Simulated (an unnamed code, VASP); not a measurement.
**Cross-check of TlBiS2 between VASP and the unnamed code**

Aim: how closely do two programs agree when they are given the same cell, functional and k mesh? The cell comes out of the VASP series on this material, whose earlier steps may have relaxed, scaled or displaced it; both programs get it as it stands.

Method: plane waves, with VASP 6.6.1 beside it; relaxation of cell and atoms at LDA, in the unnamed code.

## (1) Starting point

The structure is trigonal, space group R-3m (No. 166). Conventional cell: a = 4.058 Å, b = 4.058 Å, c = 21.217 Å, α = 90.00°, β = 90.00°, γ = 120.00°. Bi has 6 S at 2.82 Å nearest. Tl has 6 S at 3.06 Å nearest. Nearest to S lie 3 Bi at 2.82 Å and 3 Tl at 3.06 Å. Farther neighbours and most contacts between anions are not listed.

## (2) VASP: relaxation of cell and atoms, LDA

The relaxed volume is the usual yardstick between codes: its relative difference is about their pressure difference at one cell divided by the bulk modulus.

Lines of VASP's logs that name or quote its potential files are left out.

File INCAR:

```
SYSTEM = TlBiS2
PREC = Accurate
ENCUT = 450
EDIFF = 1E-06
NELM = 100
ISMEAR = 0
SIGMA = 0.03
LREAL = .FALSE.
ALGO = Normal
GGA = CA
NBANDS = 26
LORBIT = 11
LWAVE = .FALSE.
LCHARG = .FALSE.
KPAR = 8
IBRION = 2
NSW = 50
ISIF = 3
EDIFFG = -0.006
```

File POSCAR:

```
TlBiS2
1.0
    2.0290441808      1.1714692040      7.0724609436
   -2.0290441808      1.1714692040      7.0724609436
    0.0000000000     -2.3429384080      7.0724609436
Bi Tl S
1 1 2
Direct
    0.0000000000      0.0000000000      0.0000000000
    0.5000000000      0.5000000000      0.5000000000
    0.7402175096      0.7402175096      0.7402175096
    0.2597824904      0.2597824904      0.2597824904
```

File KPOINTS:

```
Automatic mesh
0
Gamma
6 6 6
0 0 0
```

Potentials, in the order of the species: Bi_d, Tl_d and S (LDA family, release 64).

On the command line:

```console
> mpirun -np 8 vasp_std
```

Numbers of over 12 decimals in the logs are rounded to 6 here.

What it wrote:

```text
[banner, memory and clock lines left out]
running    8 mpi-ranks, on    1 nodes
 distrk:  each k-point on    1 cores,    8 groups
 distr:  one band on    1 cores,    1 groups

 POSCAR found type information on POSCAR BiTlS
 POSCAR found :  3 types and       4 ions
|                                                                             |
|           W    W    AA    RRRRR   N    N  II  N    N   GGGG   !!!           |
|           W    W   A  A   R    R  NN   N  II  NN   N  G    G  !!!           |
|           W    W  A    A  R    R  N N  N  II  N N  N  G       !!!           |
|           W WW W  AAAAAA  RRRRR   N  N N  II  N  N N  G  GGG   !            |
|           WW  WW  A    A  R   R   N   NN  II  N   NN  G    G                |
|           W    W  A    A  R    R  N    N  II  N    N   GGGG   !!!           |
|                                                                             |
|     For optimal performance we recommend to set                             |
|       NCORE = 2 up to number-of-cores-per-socket                            |
|     NCORE specifies how many cores store one orbital (NPAR=cpu/NCORE).      |
|     This setting can greatly improve the performance of VASP for DFT.       |
|     The default, NCORE=1 might be grossly inefficient on modern             |
|     multi-core architectures or massively parallel machines. Do your        |
|     Unfortunately you need to use the default for GW and RPA                |
|     calculations (for HF NCORE is supported but not extensively tested      |
|     yet).                                                                   |
|                                                                             |

 LDA part: xc-table for (Slater(with rela. corr.)+CA(PZ))
 , standard interpolation
 POSCAR, INCAR and KPOINTS ok, starting setup
 FFT: planning ... GRIDC
 FFT: planning ... GRID_SOFT
 FFT: planning ... GRID
 WAVECAR not read
 entering main loop
       N       E                     dE             d eps       ncg     rms          rms(c)
DAV:   1     0.307737783004E+03    0.30774E+03   -0.18367E+04  1664   0.140E+03
DAV:   2     0.883228360296E+01   -0.29891E+03   -0.29193E+03  1792   0.363E+02
DAV:   3    -0.184104219767E+02   -0.27243E+02   -0.26695E+02  2046   0.111E+02
DAV:   4    -0.193346137398E+02   -0.92419E+00   -0.92161E+00  2002   0.212E+01
DAV:   5    -0.193627913189E+02   -0.28178E-01   -0.28169E-01  2344   0.395E+00    0.772E+00
DAV:   6    -0.184869611013E+02    0.87583E+00   -0.23711E+00  2158   0.829E+00    0.574E+00
DAV:   7    -0.184915393134E+02   -0.45782E-02   -0.39035E-01  1806   0.254E+00    0.269E+00
DAV:   8    -0.184838767651E+02    0.76625E-02   -0.34209E-02  2020   0.132E+00    0.498E-01
DAV:   9    -0.184826028348E+02    0.12739E-02   -0.56666E-03  2044   0.440E-01    0.138E-01
DAV:  10    -0.184826599937E+02   -0.57159E-04   -0.55233E-04  1862   0.119E-01    0.696E-02
DAV:  11    -0.184826835800E+02   -0.23586E-04   -0.10938E-04  2000   0.556E-02    0.334E-02
DAV:  12    -0.184826744817E+02    0.90983E-05   -0.31768E-05  2046   0.355E-02    0.772E-03
DAV:  13    -0.184826746536E+02   -0.17193E-06   -0.38211E-06  1798   0.837E-03
   1 F= -.18482675E+02 E0= -.18482661E+02  d E =-.184827E+02
 curvature:   0.00 expect dE= 0.000E+00 dE for cont linesearch  0.000E+00
 trial: gam= 0.00000 g(F)=  0.225E-06 g(S)=  0.111E-05 ort = 0.000E+00 (trialstep = 0.100E+01)
 search vector abs. value=  0.134E-05
 reached required accuracy - stopping structural energy minimisation
```

Parts of OUTCAR (step 2):

```text
ion  position               nearest neighbor table
   1  0.000  0.000  0.000-   3 2.82   3 2.82   4 2.82   4 2.82   3 2.82   4 2.82
   2  0.500  0.500  0.500-   4 3.06   4 3.06   3 3.06   3 3.06   4 3.06   3 3.06
   3  0.740  0.740  0.740-   1 2.82   1 2.82   1 2.82   2 3.06   2 3.06   2 3.06
   4  0.260  0.260  0.260-   1 2.82   1 2.82   1 2.82   2 3.06   2 3.06   2 3.06

  LATTYP: Found a trigonal (rhomboedric) cell.
 ALAT       =     7.4504405361
 COS(alpha) =     0.8516631347

 Subroutine GETGRP returns: Found 12 space group operations
 (whereof 12 operations were pure point group operations)

The static configuration has the point symmetry D_3d.

 Found     32 irreducible k-points:

   k-points           NKPTS =     32   k-points in BZ     NKDIM =     32   number of bands    NBANDS=     26

   dimension x,y,z NGX =    54 NGY =   54 NGZ =   54
   dimension x,y,z NGXF=   108 NGYF=  108 NGZF=  108

   ENCUT  =  450.0 eV  33.07 Ry    5.75 a.u.  12.89 12.89 12.89*2*pi/ulx,y,z

   NELECT =      40.0000    total number of electrons

 k-points in reciprocal lattice and weights: Automatic mesh
   0.00000000  0.00000000  0.00000000       0.005
   0.16666667  0.00000000 -0.00000000       0.028
   0.33333333  0.00000000 -0.00000000       0.028
   0.50000000  0.00000000 -0.00000000       0.014
   0.16666667  0.16666667 -0.00000000       0.028
   0.33333333  0.16666667 -0.00000000       0.056
   0.50000000  0.16666667 -0.00000000       0.056
  -0.33333333  0.16666667  0.00000000       0.056
  -0.16666667  0.16666667  0.00000000       0.028
[...]
-0.33333333  0.50000000  0.33333333       0.028
   0.50000000  0.50000000  0.50000000       0.005

 average (electrostatic) potential at core
       1-105.4714       2 -83.0834       3 -85.9686       4 -85.9686

 E-fermi :   5.9827

 k-point     1 :       0.0000    0.0000    0.0000
  band No.  band energies     occupation
    ...
     16       3.4154      2.00000
     17       3.4154      2.00000
     18       4.0413      2.00000
     19       4.0413      2.00000
     20       5.9432      1.93715
     21       6.0222      0.06285
     22       7.5049      0.00000
     23       7.5049      0.00000
     24      11.4660      0.00000
     25      12.1468      0.00000
    ...

 k-point     2 :       0.1667    0.0000   -0.0000
  band No.  band energies     occupation
    ...
     16       3.0106      2.00000
     17       3.3512      2.00000
     18       3.9308      2.00000
     19       4.3512      2.00000
     20       4.8866      2.00000
     21       7.1631      0.00000
     22       8.0624      0.00000
     23       8.5413      0.00000
     24      10.0881      0.00000
     25      10.7784      0.00000
    ...

 k-point     3 :       0.3333    0.0000   -0.0000
  band No.  band energies     occupation
    ...
     16       2.4200      2.00000
     17       3.1225      2.00000
     18       3.6819      2.00000
     19       3.9123      2.00000
     20       4.5107      2.00000
     21       7.7248      0.00000
     22       8.2465      0.00000
     23       8.8324      0.00000
     24       9.9557      0.00000
     25      10.6977      0.00000
    ...

  Total        0.0059623      0.0059623      0.0046095      0.0000000      0.0000000      0.0000000
  in kB        0.0947064      0.0947064      0.0732188      0.0000000      0.0000000      0.0000000
  external PRESSURE =       0.0875439 kB  Pullay stress =       0.0000000 kB

  energy-cutoff  :      450.00
  volume of cell :      100.87
      direct lattice vectors                 reciprocal lattice vectors
     2.029044181  1.171469204  7.072460944     0.246421445  0.142271488  0.047131166
    -2.029044181  1.171469204  7.072460944    -0.246421445  0.142271488  0.047131166
     0.000000000 -2.342938408  7.072460944     0.000000000 -0.284542976  0.047131166

 POSITION                                       TOTAL-FORCE (eV/Angst)
 -----------------------------------------------------------------------------------
      0.00000      0.00000      0.00000         0.000000     -0.000000     -0.000000
      0.00000      0.00000     10.60869         0.000000     -0.000000      0.000000
      0.00000      0.00000     15.70548         0.000000      0.000000     -0.001528
      0.00000      0.00000      5.51190         0.000000     -0.000000      0.001528
 -----------------------------------------------------------------------------------
    total drift:                                0.000000     -0.000000     -0.000000

  FREE ENERGIE OF THE ION-ELECTRON SYSTEM (eV)
  ---------------------------------------------------
  free  energy   TOTEN  =       -18.4826746536 eV

  energy  without entropy=      -18.4826468782  energy(sigma->0) =      -18.48266077

 reached required accuracy - stopping structural energy minimisation

 total charge
# of ion       s       p       d       tot
------------------------------------------
    1        1.638   1.030   9.980  12.648
    2        1.268   0.239   9.661  11.168
    3        1.361   2.307   0.000   3.668
    4        1.361   2.307   0.000   3.668
--------------------------------------------------
tot          5.629   5.883  19.641  31.153

[... 3 further parts left out ...]
```

CONTCAR:

```
TlBiS2
   1.00000000000000
     2.0290441808000002    1.1714692040000001    7.0724609436000003
    -2.0290441808000002    1.1714692040000001    7.0724609436000003
     0.0000000000000000   -2.3429384080000002    7.0724609436000003
  Bi              Tl              S
     1     1     2
Direct
     0.0000000000000000    0.0000000000000000    0.0000000000000000
     0.5000000000000000    0.5000000000000000    0.5000000000000000
     0.7402175096000008    0.7402175096000008    0.7402175096000008
     0.2597824903999992    0.2597824903999992    0.2597824903999992
```

The run keeps the 12 symmetry operations of its start, so it cannot find a distortion of lower symmetry.

## (3) the unnamed code: relaxation of cell and atoms, LDA

The unnamed code runs on its default PAW (the set named soft_2) files.

The same cell, functional (in two slightly different forms), mesh and smearing now go to the unnamed code, which takes its cutoff from its data sets.

File input.yaml:

```yaml
crystal:
  lattice:
    - [2.0290441808, 1.171469204, 7.0724609436]
    - [-2.0290441808, 1.171469204, 7.0724609436]
    - [0.0, -2.342938408, 7.0724609436]
  atoms:
    - { symbol: Bi, position: [0.0, 0.0, 0.0] }
    - { symbol: Tl, position: [0.5, 0.5, 0.5] }
    - { symbol: S, position: [0.7402175096, 0.7402175096, 0.7402175096] }
    - { symbol: S, position: [0.2597824904, 0.2597824904, 0.2597824904] }
hamiltonian:
  xc: lda
  pseudopotentials: { kind: paw }
kpoints:
  mp_grid: { grid: [6, 6, 6] }
scf:
  occupations: { method: gaussian, width: 0.03 }
relax:
  f_tol: 0.01
  max_steps: 60
  cell: { stress_tol: 0.05 }
output:
  forces: true
  stress: true
```

On the command line:

```console
> dft run input.yaml --threads 4 --pin off --max-ram 9216MiB --backend cpu --events-out ev --progress --plain --runs-dir out
```

What it wrote:

```text
basis.fft_grid_basis auto: the FFT boxes are laid along the combinations [[1, 0, -1], [0, 1, -1], [0, 0, 1]] of the cell's own vectors, 4.058, 4.058 and 7.450 Å long. The dense box has 30×30×50 points. Along the cell's own vectors, as sized, it would have 50×50×50, 2.78 times as many. Of the 12 symmetry operations that the crystal satisfies within crystal.symmetry.tolerance (time reversal apart; of a slab, those that [...]
Engine: dft, aarch64-unknown-linux-gnu
Pseudopotentials: kind: paw
Pseudopotential: Bi, paw, valence charge 15, recommended cutoff 420 eV (normal), Bi.paw
Pseudopotential: Tl, paw, valence charge 13, recommended cutoff 420 eV (normal), Tl.paw
Pseudopotential: S, paw, valence charge 6, recommended cutoff 420 eV (normal), S.paw
Functional definition: SPW92
  exchange = slater_x
  correlation = pw_c
Crystal: 4 atoms, lattice volume = 100.866 Å³
Basis set: ecut = 420 eV, 1967 PW (Γ), FFT grids on a1−a3, a2−a3, a3
Bands: 24, of which v1, the nominal top of the filled ones, is band 20 counted from 1 (19 counted from 0)
Symmetry: 12 space group operations
Space group: R-3m (ITA 166), of the structure as read, at distance tolerance 4.7e-5 Å
k-points: 32 of 216
Non-local potential: Bi, projectors of the file, l = 0: 2, l = 1: 2, l = 2: 2, l = 3: 2
Non-local potential: Tl, projectors of the file, l = 0: 2, l = 1: 2, l = 2: 2, l = 3: 1
Non-local potential: S, projectors of the file, l = 0: 2, l = 1: 2, l = 2: 2
PAW form: soft (Blöchl's): semilocal exchange-correlation on the pseudo side does not see the compensation charge
PAW frozen core: Bi, regenerated for the run's functional, and the local potential with it (the file was generated under x = pbe(κ = 0.804, μ = 0.219515), c = pbe(β = 0.066725))
PAW frozen core: Tl, regenerated for the run's functional, and the local potential with it (the file was generated under x = pbe(κ = 0.804, μ = 0.219515), c = pbe(β = 0.066725))
PAW frozen core: S, regenerated for the run's functional, and the local potential with it (the file was generated under x = pbe(κ = 0.804, μ = 0.219515), c = pbe(β = 0.066725))
PAW one-centre angular grid: Bi, 590 points (default); XC on 64 Gauss nodes
PAW one-centre angular grid: Tl, 590 points (default); XC on 64 Gauss nodes
PAW one-centre angular grid: S, 110 points (default); XC on 64 Gauss nodes
Initial density: superposition of atomic densities (neutral atoms: chi_scale 0, normalization atom), corrected by the library's trained network
Initial wavefunctions: pseudopotential atomic-orbital guess
Functional: x = slater, c = lda
SCF iter   1: F=—  HF=-24973.165902 eV  |F-HF|=—  |Δ(HF+E_count)|=         —  Δρ=6.19e-3  dr2=5.60e-2  ethr=1.77e-3  ⟨swp⟩=6.7  Hψ=3785  notcnv=0
preconditioner: auto → Resta (q_TF=auto, 2.339 Å⁻¹)  ε∞=3.8  [insulator: Δε(μ)=0.140 eV  Ē_g=14.028 eV  σ=0.030 eV  W_gap=1.00  n_scr=28 (ndim 8)  ℏωp=23.4 eV  f_vac=0.003  D(μ)=0.00/eV (n_scr^D=0)  ε∞_Penn≈3.8]
SCF iter   2: F=—  HF=-24973.149384 eV  |F-HF|=—  |Δ(HF+E_count)|=   1.65e-2  Δρ=2.57e-3  dr2=5.99e-3  ethr=1.40e-4  ⟨swp⟩=2.8  Hψ=1506  notcnv=0
SCF iter   3: F=—  HF=-24973.147439 eV  |F-HF|=—  |Δ(HF+E_count)|=   1.95e-3  Δρ=7.88e-4  dr2=5.57e-4  ethr=1.50e-5  ⟨swp⟩=2.2  Hψ=1414  notcnv=0
SCF iter   4: F=—  HF=-24973.147284 eV  |F-HF|=—  |Δ(HF+E_count)|=   1.55e-4  Δρ=1.54e-4  dr2=2.28e-5  ethr=1.39e-6  ⟨swp⟩=1.7  Hψ=834  notcnv=0
SCF iter   5: F=—  HF=-24973.147286 eV  |F-HF|=—  |Δ(HF+E_count)|=   1.68e-6  Δρ=3.19e-5  dr2=9.76e-7  ethr=5.69e-8  ⟨swp⟩=2.1  Hψ=986  notcnv=0
SCF iter   6: F=-24973.147286 eV  HF=-24973.147286 eV  |F-HF|=1.81e-8  |Δ(HF+E_count)|=   3.54e-7  Δρ=6.85e-6  dr2=7.57e-8  ethr=2.50e-10  ⟨swp⟩=5.0  Hψ=3272  notcnv=0
SCF 1 converged in 6 iterations: F = -24973.147286 eV  dr2 = 7.57e-8
  greatest PAW one-centre occupation: 0.990 electrons in one spin orbital (limit 2), on the Bi atom at site 0 (counted from 0), in its partial waves of l = 2
relax step   1: F+E_penalty+E_count = -24973.14728598 eV  Δ(F+E_penalty+E_count) = +0.000e0 eV  max|allowed force component| = 1.234e-2 eV/Å  Δτ_max = 0.0000 Å  P = -0.088 GPa  Ω = 100.866 Å³  (6 SCF iters, dr2 threshold 1.00e-7 eV, accepted)
[...]
relax step   2: F+E_penalty+E_count = -24973.14729233 eV  Δ(F+E_penalty+E_count) = -6.352e-6 eV  max|allowed force component| = 1.924e-2 eV/Å  Δτ_max = 0.0031 Å  P = +0.097 GPa  Ω = 100.646 Å³  energy of the carried Pulay correction = +3.362e-5 eV  (4 SCF iters, dr2 threshold 2.04e-8 eV, rejected (line search))
[...]
relax step   3: F+E_penalty+E_count = -24973.14734821 eV  Δ(F+E_penalty+E_count) = -6.223e-5 eV  max|allowed force component| = 2.794e-4 eV/Å  Δτ_max = 0.0010 Å  P = +0.001 GPa  Ω = 100.748 Å³  energy of the carried Pulay correction = +1.797e-5 eV  (6 SCF iters, accepted)
[...]
relax step   4: F+E_penalty+E_count = -24973.14732965 eV  Δ(F+E_penalty+E_count) = +1.856e-5 eV  max|allowed force component| = 2.823e-4 eV/Å  Δτ_max = 0.0000 Å  P = +0.001 GPa  Ω = 100.748 Å³  stress off target by 1.56e-3 GPa  SCF on the basis re-selected at this cell (its energy is not comparable with the rows above)  (3 SCF iters)
basis re-selected at this cell: Δ(F+E_penalty+E_count) = +1.856e-5 eV, ΔP = +0.000 GPa vs the last step (what re-selecting the basis moved, of the pressure what is left beyond the Pulay correction that the steps carried, after the strain that the cell walked since its last selection, with what the two solves' SCF thresholds leave and, on support functions, any second-order correction that the steps lacked; it is no m [...]
SCF converged after 3 iterations
Free energy (F): -24973.147330 eV
Harris-Foulkes:  -24973.147330 eV  (|F-HF|=0.00e0)
Internal energy: -24973.147279 eV  (E = F + TS)
E sigma→0 (E₀):  -24973.147304 eV
Entropy (-TS):   -0.000050 eV (-0.013 meV/atom)
Fermi energy:    8.662268 eV
--- Per-component energies (eV) ---
  E_band       = -112.533041
  E_kinetic    = 848.644205
  E_local      = -2720.130896  (includes V_loc(G=0)·N_el)
  E_nonlocal   = 947.533194
  E_hartree    = 924.298445
  E_xc         = -573.639836
  E_vxc        = -465.015806  (∫ρ·V_xc dr)
  E_paw        = -21356.408045  (= ΣΔE_a)
  E_vpaw       = -572.160199  (= ΣTr[D̂ρ^β])
  E_aug_tail   = -0.000487  (compensation charges beyond the density's cutoff)
  E_ewald      = -3043.603809
  E_core_change = 0.159949  (= ΣΔE_core)
  E_smearing   = -0.000050  (= −TS)
  E_closure    = 0.000000  (closes the sum)
  Σ components = -24973.147330   (vs F -24973.147330, Δ=0.00e0)
--- Forces (eV/Å), atoms counted from 1 ---
  atom   1  Bi    -0.00000000     0.00000000     0.00000000
  atom   2  Tl     0.00000000    -0.00000000    -0.00000000
  atom   3  S      0.00000000    -0.00000000    -0.00028228
  atom   4  S      0.00000000     0.00000000     0.00028228
  max |Σ_I F_I| component: 8.15e-30 eV/Å
--- Stress (GPa, compression-positive) ---
        0.001557       0.000000      -0.000000
        0.000000       0.001557      -0.000000
        0.000000       0.000000      -0.000404
  P = ⅓ Tr σ = 0.0009 GPa (0.009 kbar)
--- Relaxed structure (3 steps of the walk, 2 accepted, 1 SCFs on fresh bases) ---
  F+E_penalty+E_count = -24973.14732965 eV   max|allowed force component| = 2.823e-4 eV/Å   (the final SCF, on the basis selected at the relaxed cell)
  cell:  # Å, volume = 100.7481 Å³
    - [2.028198, 1.170981, 7.070099]
    - [-2.028198, 1.170981, 7.070099]
    - [0.0, -2.341962, 7.070099]
  atoms:
    - { symbol: Bi, position: [0, 0, 0] }
    - { symbol: Tl, position: [0.500000, 0.500000, 0.500000] }
    - { symbol: S, position: [0.740171, 0.740171, 0.740171] }
    - { symbol: S, position: [0.259829, 0.259829, 0.259829] }
```

Run time: 4.2 s. Hardware: 4 threads of Arm Neoverse V1, shared host; peak memory 0.45 GiB.

## (4) Side by side

Known differences besides the PAW data sets themselves: the two LDA forms differ slightly; both relaxations stop at a tolerance, which leaves soft axes loose, and VASP keeps its plane-wave basis; the cutoff is 420 eV in the unnamed code and 450 eV in VASP; the unnamed code makes its cores anew for this functional, VASP keeps those of its LDA data sets; the unnamed code adds a Pulay correction to the stress that steers its cell, VASP none. Total energies have different zeros and are not compared.

The two programs side by side:

```
                                         quantity  unnamed   VASP  difference
                                      volume (Å³)  100.75  100.87     -0.12 %
edge a after relaxation, in the typed setting (Å)   7.448   7.450     -0.03 %
```

The walks stopped with 0.00 GPa left in the unnamed code and 0.01 GPa in VASP; each walk ends within a tolerance, so the volume difference is uncertain by about these residues over the bulk modulus, most in soft cells.

## (5) Outcome

```yaml
difference_in_volume_relaxation_of_cell_and_atoms_lda: -0.12 %
```

**Reading.** The difference in volume is -0.12 % (relaxation of cell and atoms, LDA), within the 1.2 % picked in this series as the mark of a large difference, as far as the stopping tolerances let one tell. How closely two codes agree says nothing of how well the functional describes the real material.

[Lines on the potential files, build, host, timing and source positions are cut from VASP's logs without a mark.]

[Logs are printed without paths, hosts, clocks, repeated set-up lines and the standing remarks that a program may print on its own settings, such as how far it seeks lower states.]

[Hosts, paths, dates, database ids (printed as entryN), source tags and the programs' standing remarks are cut or masked in the printed files.]
